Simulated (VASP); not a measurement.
# HfSi under strain, part 3 of 5

Aim: follow the pressure of HfSi through compression, expansion and shear. All runs use PBEsol. Left out of this account: at least 1 further run (self-consistent run: a reference on another mesh). The start is a cell from a database of measured crystal structures.

VASP 6.6.1; PBEsol; plane waves and PAW (Hf_pv, Si).

Still holding for the runs below: Spin-orbit coupling is off here; it can split and shift levels that hold much weight on Hf by tenths of an eV or more.

So far, pressure (GPa): step 2 (bands, cell as listed) -2.56; step 3 (cell volume +4.0 %) -8.05.

## Step 4: Bands, volume times 1.08

The cell is expanded evenly, with fractional positions held.

File INCAR:

```
SYSTEM = HfSi
PREC = Accurate
ENCUT = 400
EDIFF = 1E-06
NELM = 100
ISMEAR = -1
SIGMA = 0.05
LREAL = .FALSE.
ALGO = Normal
GGA = PS
NBANDS = 48
LASPH = .TRUE.
LORBIT = 11
LWAVE = .FALSE.
LCHARG = .FALSE.
KPAR = 8
```

File POSCAR:

```
HfSi
1.0
    7.0680145780      0.0000000000      0.0000000000
    0.0000000000      3.8700175625      0.0000000000
    0.0000000000      0.0000000000      5.3587226217
Hf Si
4 4
Direct
    0.1780000000      0.2500000000      0.1240000000
    0.3220000000      0.7500000000      0.6240000000
    0.6780000000      0.2500000000      0.3760000000
    0.8220000000      0.7500000000      0.8760000000
    0.0400000000      0.2500000000      0.6300000000
    0.4600000000      0.7500000000      0.1300000000
    0.5400000000      0.2500000000      0.8700000000
    0.9600000000      0.7500000000      0.3700000000
```

File KPOINTS:

```
Automatic mesh
0
Gamma
5 8 6
0 0 0
```

File KPOINTS_OPT:

```
Line mode
12
Line-mode
Reciprocal
  0.00000000   0.00000000   0.00000000 GAMMA
  0.00000000   0.50000000   0.00000000 X

  0.00000000   0.50000000   0.00000000 X
  0.00000000   0.50000000   0.50000000 S

  0.00000000   0.50000000   0.50000000 S
  0.00000000   0.00000000   0.50000000 Y

  0.00000000   0.00000000   0.50000000 Y
  0.00000000   0.00000000   0.00000000 GAMMA

  0.00000000   0.00000000   0.00000000 GAMMA
  0.50000000   0.00000000   0.00000000 Z

  0.50000000   0.00000000   0.00000000 Z
  0.50000000   0.50000000   0.00000000 U

  0.50000000   0.50000000   0.00000000 U
  0.50000000   0.50000000   0.50000000 R

  0.50000000   0.50000000   0.50000000 R
  0.50000000   0.00000000   0.50000000 T

  0.50000000   0.00000000   0.50000000 T
  0.50000000   0.00000000   0.00000000 Z

  0.00000000   0.00000000   0.50000000 Y
  0.50000000   0.00000000   0.50000000 T

  0.50000000   0.50000000   0.00000000 U
  0.00000000   0.50000000   0.00000000 X

  0.00000000   0.50000000   0.50000000 S
  0.50000000   0.50000000   0.50000000 R
```

PAW data sets: Hf_pv and Si (PBE family, release 64).

On the command line:

```sh
$ mpirun -np 8 vasp_std
```

The log of the run:

```text
[... set-up lines as in an earlier step ...]
 entering main loop
       N       E                     dE             d eps       ncg     rms          rms(c)
DAV:   1     0.176875999917E+03    0.17688E+03   -0.23556E+04  5808   0.878E+02
DAV:   2    -0.635430753265E+02   -0.24042E+03   -0.22784E+03  6816   0.243E+02
DAV:   3    -0.749726778996E+02   -0.11430E+02   -0.11266E+02  7512   0.383E+01
DAV:   4    -0.751187291881E+02   -0.14605E+00   -0.14577E+00  7168   0.504E+00
DAV:   5    -0.751206255255E+02   -0.18963E-02   -0.18960E-02  7128   0.548E-01    0.812E+01
DAV:   6    -0.718858463742E+02    0.32348E+01   -0.66926E+00  6848   0.772E+00    0.510E+01
DAV:   7    -0.716793306096E+02    0.20652E+00   -0.32527E+00  7240   0.595E+00    0.735E+00
DAV:   8    -0.715626331897E+02    0.11670E+00   -0.38624E-01  6536   0.206E+00    0.163E+00
DAV:   9    -0.715603204604E+02    0.23127E-02   -0.50338E-02  7392   0.788E-01    0.519E-01
DAV:  10    -0.715600837254E+02    0.23674E-03   -0.15302E-03  6888   0.132E-01    0.167E-01
DAV:  11    -0.715600842284E+02   -0.50298E-06   -0.10815E-04  7248   0.347E-02    0.471E-02
DAV:  12    -0.715600821367E+02    0.20917E-05   -0.80592E-06  6616   0.911E-03    0.654E-03
DAV:  13    -0.715600818893E+02    0.24746E-06   -0.89865E-07  4168   0.377E-03
   1 F= -.71560082E+02 E0= -.71550918E+02  d E =-.183273E-01
 Start KPOINTS_OPT (optional k-point list driver)
k-point batch [1-60\144]
       N       E                     dE             ncg
DAV:   1    -0.141190086633E+05   -0.62077E+05     5800
DAV:   2    -0.287488795905E+05   -0.14630E+05     6824
DAV:   3    -0.294875621502E+05   -0.73868E+03     7544
DAV:   4    -0.294988393514E+05   -0.11277E+02     7144
DAV:   5    -0.294990122684E+05   -0.17292E+00     7128
DAV:   6    -0.294990164143E+05   -0.41459E-02     7336
DAV:   7    -0.294990165097E+05   -0.95406E-04     7152
DAV:   8    -0.294990165120E+05   -0.22587E-05     5536
DAV:   9    -0.294990165122E+05   -0.20161E-06     4704
[...]
k-point batch [121-144\144]
       N       E                     dE             ncg
DAV:   1     0.281661273801E+05   -0.42157E+05     2320
DAV:   2     0.221716095344E+05   -0.59945E+04     2776
DAV:   3     0.218826480512E+05   -0.28896E+03     3048
DAV:   4     0.218787488605E+05   -0.38992E+01     2912
DAV:   5     0.218786989276E+05   -0.49933E-01     2792
DAV:   6     0.218786979799E+05   -0.94772E-03     2992
DAV:   7     0.218786979602E+05   -0.19745E-04     2816
DAV:   8     0.218786979597E+05   -0.45990E-06     2280
```

It took 56 s on 8 MPI ranks of Intel Xeon Platinum 8488C (Sapphire Rapids), shared host; peak memory 3.9 GiB; 7 min of CPU time.

From OUTCAR (step 4):

```text
  LATTYP: Found a simple orthorhombic cell.
 ALAT       =     3.8700175625
 B/A-ratio  =     1.3846765642
 C/A-ratio  =     1.8263520679

 Found     60 irreducible k-points:

   ENCUT  =  400.0 eV  29.40 Ry    5.42 a.u.  11.53  6.31  8.74*2*pi/ulx,y,z

   NELECT =      56.0000    total number of electrons

 E-fermi :   6.7664

 k-point     1 :       0.0000    0.0000    0.0000
  band No.  band energies     occupation
    ...
     24       4.4064      2.00000
     25       6.0693      2.00000
     26       6.4297      1.99762
     27       6.5173      1.98638
     28       6.6026      1.92730
     29       6.9376      0.06315
     30       7.4199      0.00000
     31       7.6538      0.00000
     32       7.7758      0.00000
     33       8.0631      0.00000
    ...

 k-point     2 :       0.2000    0.0000    0.0000
  band No.  band energies     occupation
    ...
     24       4.3794      2.00000
     25       6.0933      2.00000
     26       6.1406      1.99999
     27       6.1833      1.99998
     28       6.7762      0.90226
     29       7.0374      0.00882
     30       7.1026      0.00240
     31       7.5359      0.00000
     32       7.7896      0.00000
     33       8.2848      0.00000
    ...

  Total      -11.8281187    -10.4787044    -11.9948952      0.0000000      0.0000000      0.0000000
  in kB     -129.2869245   -114.5371895   -131.1098714      0.0000000      0.0000000      0.0000000
  external PRESSURE =    -124.9779951 kB  Pullay stress =       0.0000000 kB

  energy-cutoff  :      400.00
  volume of cell :      146.58
      direct lattice vectors                 reciprocal lattice vectors
     7.068014578  0.000000000  0.000000000     0.141482447  0.000000000  0.000000000
     0.000000000  3.870017563  0.000000000     0.000000000  0.258396760  0.000000000
     0.000000000  0.000000000  5.358722622     0.000000000  0.000000000  0.186611637

 POSITION                                       TOTAL-FORCE (eV/Angst)
 -----------------------------------------------------------------------------------
      1.25811      0.96750      0.66448        -0.197721      0.000000     -0.000131
      2.27590      2.90251      3.34384         0.197721     -0.000000     -0.000131
      4.79211      0.96750      2.01488        -0.197721     -0.000000      0.000131
      5.80991      2.90251      4.69424         0.197721     -0.000000      0.000131
      0.28272      0.96750      3.37600         0.213532      0.000000      0.688150
      3.25129      2.90251      0.69663        -0.213532     -0.000000      0.688150
      3.81673      0.96750      4.66209         0.213532     -0.000000     -0.688150
      6.78529      2.90251      1.98273        -0.213532      0.000000     -0.688150
 -----------------------------------------------------------------------------------
    total drift:                               -0.000000      0.000000     -0.000000

  FREE ENERGIE OF THE ION-ELECTRON SYSTEM (eV)
  ---------------------------------------------------
  free  energy   TOTEN  =       -71.5600818893 eV

  energy  without entropy=      -71.5417545782  energy(sigma->0) =      -71.55091823

 total charge
# of ion       s       p       d       tot
------------------------------------------
    1        0.273   6.368   1.620   8.262
    2        0.273   6.368   1.620   8.262
    3        0.273   6.368   1.620   8.262
    4        0.273   6.368   1.620   8.262
    5        0.738   0.927   0.000   1.665
    6        0.738   0.927   0.000   1.665
    7        0.738   0.927   0.000   1.665
    8        0.738   0.927   0.000   1.665
--------------------------------------------------
tot          4.046  29.180   6.481  39.707

[... 5 parts as in an earlier step ...]

[... 6 further parts left out ...]
```

Numbers from this step:

- free energy (TOTEN): -71.5601 eV
- energy at zero smearing: -71.5509 eV
- Fermi energy: 6.766 eV
- pressure: -12.50 GPa

The electronic bands at the labelled points (eV, zero at the Fermi level; # counts the bands kept in this run):

```csv
point,#13,#14,#15,#16,#17,#18,#19,#20
Γ,-0.70,-0.34,-0.25,-0.16,0.17,0.65,0.89,1.01
0.45 of the way,-1.23,-1.23,-0.86,-0.86,0.54,1.48,1.67,1.73
X,-1.87,-1.87,-1.54,-1.54,1.77,1.77,2.32,2.32
0.55 of the way,-1.32,-1.32,-0.93,-0.93,0.75,0.75,1.77,1.77
S,-0.71,-0.71,-0.43,-0.43,0.04,0.04,0.81,0.81
0.55 of the way,-1.55,-1.55,0.14,0.14,0.63,0.63,1.18,1.18
Y,-1.23,-1.23,-0.11,-0.11,0.68,0.68,0.83,0.83
0.45 of the way,-0.84,-0.32,-0.18,-0.17,-0.09,0.33,0.49,1.34
Γ,-0.70,-0.34,-0.25,-0.16,0.17,0.65,0.89,1.01
0.45 of the way,-0.74,-0.66,-0.57,-0.03,0.20,0.42,0.73,0.97
Z,-0.69,-0.69,-0.65,-0.65,0.02,0.02,0.96,0.96
0.55 of the way,-1.71,-1.71,-0.98,-0.98,1.30,1.30,2.09,2.09
U,-1.77,-1.77,-1.77,-1.77,2.58,2.58,2.58,2.58
0.55 of the way,-1.58,-1.58,-1.58,-1.58,2.08,2.08,2.08,2.08
R,-1.49,-1.49,-1.49,-1.49,1.78,1.78,1.78,1.78
0.55 of the way,-1.36,-1.36,-0.60,-0.60,0.85,0.85,0.93,0.93
T,-1.27,-1.27,-0.56,-0.56,0.44,0.44,1.17,1.17
0.45 of the way,-1.05,-1.05,-0.52,-0.52,0.53,0.53,0.77,0.77
Z,-0.69,-0.69,-0.65,-0.65,0.02,0.02,0.96,0.96
jump to Y,-1.23,-1.23,-0.11,-0.11,0.68,0.68,0.83,0.83
0.45 of the way,-1.31,-1.31,-0.34,-0.34,0.52,0.52,1.00,1.00
T,-1.27,-1.27,-0.56,-0.56,0.44,0.44,1.17,1.17
jump to U,-1.77,-1.77,-1.77,-1.77,2.58,2.58,2.58,2.58
0.45 of the way,-1.81,-1.81,-1.67,-1.67,2.18,2.18,2.41,2.41
X,-1.87,-1.87,-1.54,-1.54,1.77,1.77,2.32,2.32
jump to S,-0.71,-0.71,-0.43,-0.43,0.04,0.04,0.81,0.81
```

Of the projections kept (Hf, Si), the largest for each band there, as a share of the weight inside these atoms' spheres; weight between the spheres isn't counted:

```csv
point,#13,#14,#15,#16,#17,#18,#19,#20
Γ,Hf 0.93,Hf 0.77,Hf 0.96,Hf 1.00,Hf 0.68,Hf 0.91,Hf 0.97,Hf 0.92
X,Hf 0.88,Hf 0.88,Hf 0.91,Hf 0.91,Hf 0.97,Hf 0.97,Hf 0.78,Hf 0.78
S,Hf 0.86,Hf 0.86,Hf 0.91,Hf 0.91,Hf 0.95,Hf 0.95,Hf 0.83,Hf 0.83
Y,Hf 0.74,Hf 0.74,Hf 0.83,Hf 0.83,Hf 0.59,Hf 0.59,Hf 0.97,Hf 0.97
Γ,Hf 0.93,Hf 0.77,Hf 0.96,Hf 1.00,Hf 0.68,Hf 0.91,Hf 0.97,Hf 0.92
Z,Hf 0.87,Hf 0.87,Hf 0.85,Hf 0.85,Hf 0.72,Hf 0.72,Hf 0.95,Hf 0.95
```

Force by atom:

```csv
atom,x (eV/Å),y (eV/Å),z (eV/Å),size
Hf1,-0.198,0.000,0.000,0.198
Hf2,0.198,0.000,0.000,0.198
Hf3,-0.198,0.000,0.000,0.198
Hf4,0.198,0.000,0.000,0.198
Si5,0.214,0.000,0.688,0.721
Si6,-0.214,0.000,0.688,0.721
Si7,0.214,0.000,-0.688,0.721
Si8,-0.214,0.000,-0.688,0.721
```

 The pressure is -12.50 GPa.

For the pressure, step 2 gave -2.56 GPa; this run, with cell volume +8.0 %, gives -12.5 GPa.

## Step 5: Bands, sheared, principal strains -2.3, +0.4, +1.9 %

The first cell is sheared at its own volume, which lowers its symmetry.

INCAR is that of step 4.

Changes to POSCAR since step 4:

```diff
@@ -2,5 +2,5 @@
 1.0
-    7.0680145780      0.0000000000      0.0000000000
-    0.0000000000      3.8700175625      0.0000000000
-    0.0000000000      0.0000000000      5.3587226217
+    6.8702740000      0.0136990000     -0.1116580000
+    0.0075000000      3.8141220000     -0.0334290000
+   -0.0846550000     -0.0462890000      5.1811960000
 Hf Si
```

KPOINTS is that of step 4.

File KPOINTS_OPT:

```
Line mode
12
Line-mode
Reciprocal
 -0.50000000   0.00000000   0.00000000 X
  0.00000000   0.00000000   0.00000000 GAMMA

  0.00000000   0.00000000   0.00000000 GAMMA
  0.00000000  -0.50000000   0.00000000 Y

 -0.50000000  -0.50000000   0.00000000 L
  0.00000000   0.00000000   0.00000000 GAMMA

  0.00000000   0.00000000   0.00000000 GAMMA
  0.00000000   0.00000000   0.50000000 Z

 -0.50000000   0.00000000   0.50000000 N
  0.00000000   0.00000000   0.00000000 GAMMA

  0.00000000   0.00000000   0.00000000 GAMMA
  0.00000000  -0.50000000   0.50000000 M

 -0.50000000  -0.50000000   0.50000000 R
  0.00000000   0.00000000   0.00000000 GAMMA
```

On the command line:

```sh
$ mpirun -np 8 vasp_std
```

The log of the run:

```text
[... set-up lines as in an earlier step ...]
 entering main loop
       N       E                     dE             d eps       ncg     rms          rms(c)
DAV:   1     0.180584065934E+03    0.18058E+03   -0.23705E+04 11768   0.889E+02
DAV:   2    -0.639254044444E+02   -0.24451E+03   -0.23177E+03 13912   0.247E+02
DAV:   3    -0.751415256850E+02   -0.11216E+02   -0.11060E+02 15056   0.387E+01
DAV:   4    -0.752764852352E+02   -0.13496E+00   -0.13471E+00 14560   0.490E+00
DAV:   5    -0.752781260484E+02   -0.16408E-02   -0.16405E-02 14464   0.515E-01    0.922E+01
DAV:   6    -0.723397070150E+02    0.29384E+01   -0.56918E+00 13920   0.748E+00    0.574E+01
DAV:   7    -0.721482495616E+02    0.19146E+00   -0.31567E+00 14720   0.605E+00    0.755E+00
DAV:   8    -0.720214433288E+02    0.12681E+00   -0.44862E-01 13296   0.230E+00    0.165E+00
DAV:   9    -0.720204455988E+02    0.99773E-03   -0.54482E-02 14672   0.880E-01    0.513E-01
DAV:  10    -0.720201392809E+02    0.30632E-03   -0.26797E-03 14288   0.214E-01    0.158E-01
DAV:  11    -0.720201225949E+02    0.16686E-04   -0.27974E-04 14192   0.584E-02    0.988E-02
DAV:  12    -0.720201196803E+02    0.29146E-05   -0.19144E-05 14152   0.197E-02    0.199E-02
DAV:  13    -0.720201185152E+02    0.11651E-05   -0.42035E-06 13824   0.856E-03    0.878E-03
DAV:  14    -0.720201182706E+02    0.24468E-06   -0.57319E-07  8336   0.304E-03
   1 F= -.72020118E+02 E0= -.72012078E+02  d E =-.160800E-01
 Start KPOINTS_OPT (optional k-point list driver)
k-point batch [1-84\84]
       N       E                     dE             ncg
DAV:   1    -0.127779407255E+05   -0.68673E+05     8152
DAV:   2    -0.332727145433E+05   -0.20495E+05     9520
DAV:   3    -0.342740250107E+05   -0.10013E+04    10400
DAV:   4    -0.342885452173E+05   -0.14520E+02    10000
DAV:   5    -0.342887532835E+05   -0.20807E+00    10072
DAV:   6    -0.342887576104E+05   -0.43269E-02    10200
DAV:   7    -0.342887577106E+05   -0.10022E-03    10168
DAV:   8    -0.342887577132E+05   -0.25597E-05     7664
DAV:   9    -0.342887577134E+05   -0.17906E-06     6640
```

Run time: 59 s. Hardware: 8 MPI ranks; peak memory 5.9 GiB; 7.4 min of CPU time.

Parts of OUTCAR (step 5):

```text
   k-points           NKPTS =    122   k-points in BZ     NKDIM =    122   number of bands    NBANDS=     48

   ENCUT  =  400.0 eV  29.40 Ry    5.42 a.u.  11.21  6.22  8.45*2*pi/ulx,y,z

   NELECT =      56.0000    total number of electrons

 E-fermi :   7.3889

 k-point     1 :       0.0000    0.0000    0.0000
  band No.  band energies     occupation
    ...
     24       5.1125      2.00000
     25       6.5366      2.00000
     26       7.0176      1.99881
     27       7.0794      1.99591
     28       7.1485      1.98379
     29       7.5723      0.04978
     30       8.1138      0.00000
     31       8.3143      0.00000
     32       8.5239      0.00000
     33       8.7732      0.00000
    ...

  Total       -2.4448415     -2.9915436     -0.3004990     -0.3765017      1.2811725      3.1304540
  in kB      -28.8611373    -35.3149076     -3.5473636     -4.4445693     15.1241279     36.9547318
  external PRESSURE =     -22.5744695 kB  Pullay stress =       0.0000000 kB

 POSITION                                       TOTAL-FORCE (eV/Angst)
 -----------------------------------------------------------------------------------
      1.21429      0.95023      0.61424        -0.204770     -0.019198      0.202838
      2.16503      2.83612      3.17204         0.269487     -0.034843     -0.128926
      4.62809      0.94541      1.86407        -0.269487      0.034843      0.128926
      5.57883      2.83130      4.42187         0.204770      0.019198     -0.202838
      0.22335      0.92492      3.25133         0.213910      0.042153      0.796027
      3.15495      2.86088      0.59712        -0.229066      0.010683      0.751927
      3.63817      0.92066      4.43899         0.229066     -0.010683     -0.751927
      6.56977      2.85662      1.78478        -0.213910     -0.042153     -0.796027
 -----------------------------------------------------------------------------------
    total drift:                               -0.000000      0.000000     -0.000000

  FREE ENERGIE OF THE ION-ELECTRON SYSTEM (eV)
  ---------------------------------------------------
  free  energy   TOTEN  =       -72.0201182706 eV

  energy  without entropy=      -72.0040382942  energy(sigma->0) =      -72.01207828

[... 1 part as in an earlier step ...]

[... 14 further parts left out ...]
```

The path and its labels are those of the sheared lattice, so a letter need not mean the same point as in the unstrained cell.

Numbers from this step:

```yaml
scf_cycles: 14
irreducible_k_points: 122
symmetry_operations: 2
free_energy_toten: -72.0201 eV
energy_at_zero_smearing: -72.0121 eV
fermi_energy: 7.389 eV
pressure: -2.257 GPa
```

Electronic bands along the path, in eV, zero at the Fermi level; # counts the bands kept in this run:

```csv
point,#13,#14,#15,#16,#17,#18,#19,#20
X,-0.85,-0.85,-0.69,-0.64,0.07,0.18,0.92,1.06
0.45 of the way,-0.88,-0.77,-0.68,-0.07,0.09,0.56,0.71,0.96
Γ,-0.85,-0.37,-0.31,-0.24,0.18,0.72,0.93,1.14
0.45 of the way,-1.36,-1.18,-0.99,-0.93,0.52,1.55,1.80,1.94
Y,-1.95,-1.95,-1.55,-1.54,1.98,2.00,2.65,2.67
jump to L,-1.93,-1.91,-1.72,-1.71,2.74,2.74,2.83,2.87
0.45 of the way,-1.89,-1.60,-1.11,-0.88,0.92,1.62,1.95,2.32
Γ,-0.85,-0.37,-0.31,-0.24,0.18,0.72,0.93,1.14
0.45 of the way,-0.75,-0.39,-0.29,-0.23,-0.16,0.48,0.63,1.43
Z,-1.34,-1.24,-0.18,-0.16,0.69,0.84,0.85,0.93
jump to N,-1.45,-1.30,-0.73,-0.58,0.46,0.60,1.15,1.29
0.45 of the way,-0.98,-0.92,-0.60,-0.30,0.12,0.30,0.95,1.27
Γ,-0.85,-0.37,-0.31,-0.24,0.18,0.72,0.93,1.14
0.45 of the way,-1.59,-1.49,-0.50,-0.07,0.62,0.73,1.43,1.68
M,-0.73,-0.69,-0.51,-0.41,0.03,0.12,0.89,1.01
jump to R,-1.62,-1.59,-1.55,-1.53,1.88,1.94,2.01,2.07
0.45 of the way,-1.71,-1.36,-0.94,-0.64,0.59,1.30,1.50,1.82
Γ,-0.85,-0.37,-0.31,-0.24,0.18,0.72,0.93,1.14
```

Of the projections kept (Hf, Si), the largest for each band there, as a share of the weight inside these atoms' spheres; weight between the spheres isn't counted:

```csv
point,#13,#14,#15,#16,#17,#18,#19,#20
X,Hf 0.86,Hf 0.84,Hf 0.85,Hf 0.88,Hf 0.71,Hf 0.76,Hf 0.95,Hf 0.95
Γ,Hf 0.93,Hf 0.77,Hf 0.99,Hf 0.97,Hf 0.69,Hf 0.91,Hf 0.96,Hf 0.90
Y,Hf 0.88,Hf 0.88,Hf 0.91,Hf 0.91,Hf 0.97,Hf 0.97,Hf 0.80,Hf 0.80
L,Hf 0.88,Hf 0.89,Hf 0.88,Hf 0.88,Hf 0.96,Hf 0.96,Hf 0.95,Hf 0.96
Γ,Hf 0.93,Hf 0.77,Hf 0.99,Hf 0.97,Hf 0.69,Hf 0.91,Hf 0.96,Hf 0.90
Z,Hf 0.73,Hf 0.74,Hf 0.83,Hf 0.84,Hf 0.73,Hf 0.82,Hf 0.91,Hf 0.83
```

Force by atom:

```csv
atom,x (eV/Å),y (eV/Å),z (eV/Å),size
Hf1,-0.205,-0.019,0.203,0.289
Hf2,0.269,-0.035,-0.129,0.301
Hf3,-0.269,0.035,0.129,0.301
Hf4,0.205,0.019,-0.203,0.289
Si5,0.214,0.042,0.796,0.825
Si6,-0.229,0.011,0.752,0.786
Si7,0.229,-0.011,-0.752,0.786
Si8,-0.214,-0.042,-0.796,0.825
```

 The pressure is -2.26 GPa, and the symmetry operations fall from 8 to 2.

[end of part 3 of 5]

[Lines on the potential files, build, host, timing and source positions are cut from VASP's logs without a mark.]

[Logs are printed without paths, hosts, clocks, repeated set-up lines and the standing remarks that a program may print on its own settings, such as how far it seeks lower states.]

[Hosts, paths, dates, database ids (printed as entryN), source tags and the programs' standing remarks are cut or masked in the printed files.]

[A measured line is paired with the nearest computed mode of its activity, which favours agreement.]

[In band tables of VASP the shares of atoms and orbitals are scaled to a sum of 1 inside the atoms' spheres.]
